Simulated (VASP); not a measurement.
# Al9C in VASP: a series of runs

The runs below take Al9C through single point, with PBE.

Everything below comes from runs of VASP 6.6.1. Logs are shortened: lines on timing, memory, paths and dates and some standing lists are left out, and cuts for length are marked.

### Step 1. The cell of the first run

The cell holds a slab with vacuum, 10 atoms: a = 2.854 Å, b = 2.854 Å, c = 35.761 Å, α = 90.00°, β = 90.00°, γ = 120.00°.

### Step 2. Single point, PBE, collinear spin

The input, INCAR:

```
SYSTEM = Al9C
PREC = Accurate ; ENCUT = 520
EDIFF = 1E-6 ; ISMEAR = 0
SIGMA = 0.1 ; LREAL = .FALSE.
LASPH = .TRUE. ; NELM = 200
ALGO = Normal ; ISIF = 2
LWAVE = .FALSE. ; LCHARG = .FALSE.
ISPIN = 2 ; MAGMOM = 0 0 0 0 0 0 0 0 0 2
LORBIT = 11 ; LDIPOL = .TRUE.
IDIPOL = 3 ; DIPOL = 0.5 0.5 0.409
GGA = PE ; NBANDS = 30
GGA_COMPAT = .FALSE. ; NELMDL = -8
```

The input, KPOINTS:

```
Automatic mesh
0
G
  9 9 1
  0 0 0
```

The input, POSCAR:

```
Al9C
1.0
    2.8535431553      0.0000000000      0.0000000000
   -1.4267715776      2.4712408633      0.0000000000
    0.0000000000      0.0000000000     35.7605581613
Al C
9 1
Direct
    0.3333333333      0.6666666667      0.1118550774
    0.0000000000      0.0000000000      0.1774403133
    0.6666666667      0.3333333333      0.2430255492
    0.0000000000      0.0000000000      0.3086107852
    0.3333333333      0.6666666667      0.3736276285
    0.0000000000      0.0000000000      0.4386134276
    0.6666666667      0.3333333333      0.5047341701
    0.0000000000      0.0000000000      0.5701287275
    0.3333333333      0.6666666667      0.6364709985
    1.0000000000      0.0000000000      0.7212012196
```

Potentials or basis: VASP PAW PBE potentials, release 64 (Al, C).

Command:

```bash
cat potpaw_PBE.64/Al/POTCAR potpaw_PBE.64/C/POTCAR > POTCAR
mpirun -np 1 vasp_std > vasp.out
```

OUTCAR:

```text
SYSTEM = Al9C
   PREC = Accurate
   ENCUT = 520
   EDIFF = 1E-6
   ISMEAR = 0
   LREAL = .FALSE.
   LASPH = .TRUE.
   NELM = 200
   ISIF = 2
   ISPIN = 2
   LORBIT = 11
   GGA = PE
   NELMDL = -8

 ion  position               nearest neighbor table
   1  0.333  0.667  0.112-   2 2.87   2 2.87   2 2.87
   2  0.000  0.000  0.177-   3 2.87   1 2.87   3 2.87   1 2.87   3 2.87   1 2.87
   3  0.667  0.333  0.243-   2 2.87   2 2.87   2 2.87   4 2.87   4 2.87   4 2.87
   4  0.000  0.000  0.309-   5 2.85   5 2.85   5 2.85   3 2.87   3 2.87   3 2.87
   5  0.333  0.667  0.374-   6 2.85   6 2.85   6 2.85   4 2.85   4 2.85   4 2.85
   6  0.000  0.000  0.439-   5 2.85   5 2.85   5 2.85   7 2.88   7 2.88   7 2.88
   7  0.667  0.333  0.505-   8 2.86   8 2.86   8 2.86   6 2.88   6 2.88   6 2.88
   8  0.000  0.000  0.570-   7 2.86   7 2.86   7 2.86   9 2.89   9 2.89   9 2.89
   9  0.333  0.667  0.636-   8 2.89   8 2.89   8 2.89
  10  0.000  0.000  0.721-

  LATTYP: Found a hexagonal cell.
 ALAT       =     2.8535431553
 C/A-ratio  =    12.5319843490

  Lattice vectors:

 A1 = (   2.8535431553,   0.0000000000,   0.0000000000)
 A2 = (  -1.4267715776,   2.4712408633,   0.0000000000)
 A3 = (   0.0000000000,   0.0000000000,  35.7605581613)

Analysis of symmetry for initial positions (statically):
=====================================================================
 Subroutine PRICEL returns:
 Original cell was already a primitive cell.

 Routine SETGRP: Setting up the symmetry group for a
 hexagonal supercell.

 Subroutine GETGRP returns: Found  6 space group operations
 (whereof  6 operations were pure point group operations)
 out of a pool of 24 trial point group operations.

The static configuration has the point symmetry C_3v.

Analysis of symmetry for dynamics (positions and initial velocities):
=====================================================================
 Subroutine PRICEL returns:
 Original cell was already a primitive cell.

 Routine SETGRP: Setting up the symmetry group for a
 hexagonal supercell.

 Subroutine GETGRP returns: Found  6 space group operations
 (whereof  6 operations were pure point group operations)
 out of a pool of 24 trial point group operations.

The dynamic configuration has the point symmetry C_3v.

Analysis of structural, dynamic, and magnetic symmetry:
=====================================================================
 Subroutine PRICEL returns:
[... 169 lines left out ...]
 fundamental gap:      0.0463976973
 Fermi energy:         2.9922564639

 spin component 1

 k-point     1 :       0.0000    0.0000    0.0000
  band No.  band energies     occupation
      1      -8.0557      1.00000
      2      -7.8021      1.00000
      3      -7.4766      1.00000
      4      -7.2894      1.00000
      5      -6.8655      1.00000
      6      -6.1914      1.00000
[... 349 lines left out ...]
     26       4.4522      0.00000
     27       4.5217      0.00000
 Fermi energy:         2.9922564639

 spin component 2

 k-point     1 :       0.0000    0.0000    0.0000
  band No.  band energies     occupation
      1      -8.0583      1.00000
      2      -7.8033      1.00000
      3      -7.4523      1.00000
      4      -6.9253      1.00000
      5      -6.6126      1.00000
      6      -6.1688      1.00000
[... 349 lines left out ...]
     26       4.5128      0.00000
     27       4.6431      0.00000
 [bands above 27 left out]

------------------------ aborting loop because EDIFF is reached ----------------------------------------

 vacuum level on the upper side and lower side of the slab       (xc-potential included)         1.070        -0.903

  FORCE on cell =-STRESS in cart. coord.  units (eV):
  Direction    XX          YY          ZZ          XY          YZ          ZX
  --------------------------------------------------------------------------------------
  -------------------------------------------------------------------------------------
  Total       -4.5442187     -4.5442187     -1.0227647     -0.0000000      0.0000000     -0.0000000
  in kB      -28.8712772    -28.8712772     -6.4980417     -0.0000000      0.0000000     -0.0000000
  external PRESSURE =     -21.4135320 kB  Pullay stress =       0.0000000 kB

 VOLUME and BASIS-vectors are now :
 -----------------------------------------------------------------------------
  energy-cutoff  :      520.00
  volume of cell :      252.18
      direct lattice vectors                 reciprocal lattice vectors
     2.853543155  0.000000000  0.000000000     0.350441520  0.202327506  0.000000000
    -1.426771578  2.471240863  0.000000000     0.000000000  0.404655012  0.000000000
     0.000000000  0.000000000 35.760558161     0.000000000  0.000000000  0.027963769

 POSITION                                       TOTAL-FORCE (eV/Angst)
 -----------------------------------------------------------------------------------
     -0.00000      1.64749      4.00000         0.000000      0.000000     -0.088501
      0.00000      0.00000      6.34536         0.000000      0.000000      0.035583
      1.42677      0.82375      8.69073         0.000000     -0.000000      0.007406
      0.00000      0.00000     11.03609        -0.000000      0.000000     -0.048047
     -0.00000      1.64749     13.36113        -0.000000      0.000000      0.023071
      0.00000      0.00000     15.68506        -0.000000      0.000000      0.121719
      1.42677      0.82375     18.04958        -0.000000     -0.000000     -0.123872
      0.00000      0.00000     20.38812         0.000000      0.000000      0.012574
     -0.00000      1.64749     22.76056         0.000000     -0.000000      0.731364
      0.00000      0.00000     25.79056         0.000000      0.000000     -0.671297
 -----------------------------------------------------------------------------------
    total drift:                               -0.000000      0.000000     -0.000140

  FREE ENERGIE OF THE ION-ELECTRON SYSTEM (eV)
  ---------------------------------------------------
  free  energy   TOTEN  =       -35.8219206033 eV

  energy  without entropy=      -35.7954930314  energy(sigma->0) =      -35.80870682

 vacuum level on the upper side and lower side of the slab         8.969         6.950

 total charge

# of ion       s       p       d       tot
------------------------------------------
    1        0.454   0.307   0.000   0.761
    2        0.431   0.336   0.000   0.767
    3        0.433   0.338   0.000   0.771
    4        0.432   0.332   0.000   0.764
    5        0.428   0.343   0.000   0.771
    6        0.432   0.331   0.000   0.763
    7        0.430   0.340   0.000   0.770
    8        0.435   0.329   0.000   0.764
    9        0.445   0.296   0.000   0.741
   10        1.064   0.872   0.000   1.936
--------------------------------------------------
tot          4.984   3.824   0.000   8.807

 magnetization (x)

# of ion       s       p       d       tot
------------------------------------------
    1       -0.001  -0.000   0.000  -0.001
    2       -0.001   0.000   0.000  -0.001
    3       -0.001   0.000   0.000  -0.001
    4       -0.001  -0.000   0.000  -0.001
    5        0.000   0.001   0.000   0.001
    6        0.000  -0.002   0.000  -0.002
    7       -0.002   0.001   0.000  -0.001
    8       -0.001  -0.000   0.000  -0.001
    9       -0.002  -0.003   0.000  -0.006
   10        0.016   0.284   0.000   0.300
--------------------------------------------------
tot          0.008   0.280   0.000   0.288
```

Wall time 28 min (1 thread of Oxide Virtual Turin-like, shared host); peak memory 0.55 GiB.

What came out:

```yaml
Free_energy: -35.8219 eV
Largest_force: 0.731 eV/Å
Net_moment: 0.56 μB per cell
Site_moments: Al -0.00, +0.00, -0.01 (each value once); C +0.30 μB
Valence_electrons_inside_the_program's_atomic_spheres: Al 0.76, 0.77, 0.74 (each value once); C 1.94
```

Forces in eV/Å, atoms in the order of the input:
```
Al   0.000  0.000 -0.089
Al   0.000  0.000  0.036
Al   0.000  0.000  0.007
Al   0.000  0.000 -0.048
Al   0.000  0.000  0.023
Al   0.000  0.000  0.122
Al   0.000  0.000 -0.124
Al   0.000  0.000  0.013
Al   0.000  0.000  0.731
C    0.000  0.000 -0.671
```

Caveat: a moment this small can come from the mesh or the smearing.

### Step 3. Single point, PBE, collinear spin

The input, INCAR:

```
PREC = Accurate
ENCUT = 520
EDIFF = 1E-6
ISMEAR = 0
SIGMA = 0.1
LREAL = False
LASPH = True
NELM = 200
ALGO = Normal
ISIF = 2
LWAVE = False
LCHARG = True
ISPIN = 2
MAGMOM = 0 0 0 0 0 0 0 0 0 2
LORBIT = 11
LDIPOL = True
IDIPOL = 3
DIPOL = 0.5 0.5 0.405
GGA = PE
LELF = True
LVHAR = True
LVACPOTAV = True
NBANDS = 30
GGA_COMPAT = False
NELMDL = -8
```

The input, KPOINTS:

```
Automatic mesh
0
Gamma
  9 9 1
```

Edit POSCAR of step 2 so:

```diff
@@ -17,2 +17,2 @@
     0.3333333333      0.6666666667      0.6364709985
-    1.0000000000      0.0000000000      0.7212012196
+    0.3333333333      0.6666666667      0.6856872326
```

Potentials or basis: VASP PAW PBE potentials, release 64 (Al, C).

Command:

```bash
cat potpaw_PBE.64/Al/POTCAR potpaw_PBE.64/C/POTCAR > POTCAR
mpirun -np 1 vasp_std > vasp.out
```

It took 21 min on 1 thread of Oxide Virtual Turin-like, shared host; peak memory 0.55 GiB.

The run converged. Its results:

```yaml
Free_energy: -36.7487 eV
Largest_force: 4.671 eV/Å
Net_moment: 0.14 μB per cell
Site_moments: Al -0.00, +0.00, +0.01 (each value once); C +0.11 μB
Valence_electrons_inside_the_program's_atomic_spheres: Al 0.76, 0.77, 0.88 (each value once); C 2.12
```

Forces in eV/Å, atoms in the order of the input:
```
Al   0.000  0.000 -0.030
Al   0.000  0.000  0.054
Al   0.000  0.000 -0.049
Al   0.000  0.000 -0.016
Al   0.000  0.000  0.050
Al   0.000  0.000  0.168
Al   0.000  0.000 -0.278
Al   0.000  0.000  0.276
Al   0.000  0.000 -4.671
C    0.000  0.000  4.495
```

Levels at points of the mesh, in eV from the Fermi level:
Spin up:
| k point | band 12 | band 13 | band 14 | band 15 | band 16 | band 17 |
| --- | --- | --- | --- | --- | --- | --- |
| (0.00, 0.00, 0.00) | -2.45 | -1.26 | 0.08 | 1.56 | 2.92 | 2.92 |
Spin down:
```tsv
k point	band 12	band 13	band 14	band 15	band 16	band 17
(0.00, 0.00, 0.00)	-2.35	-1.16	0.14	1.59	3.01	3.06
```

(Continued in part 2 of 2.)
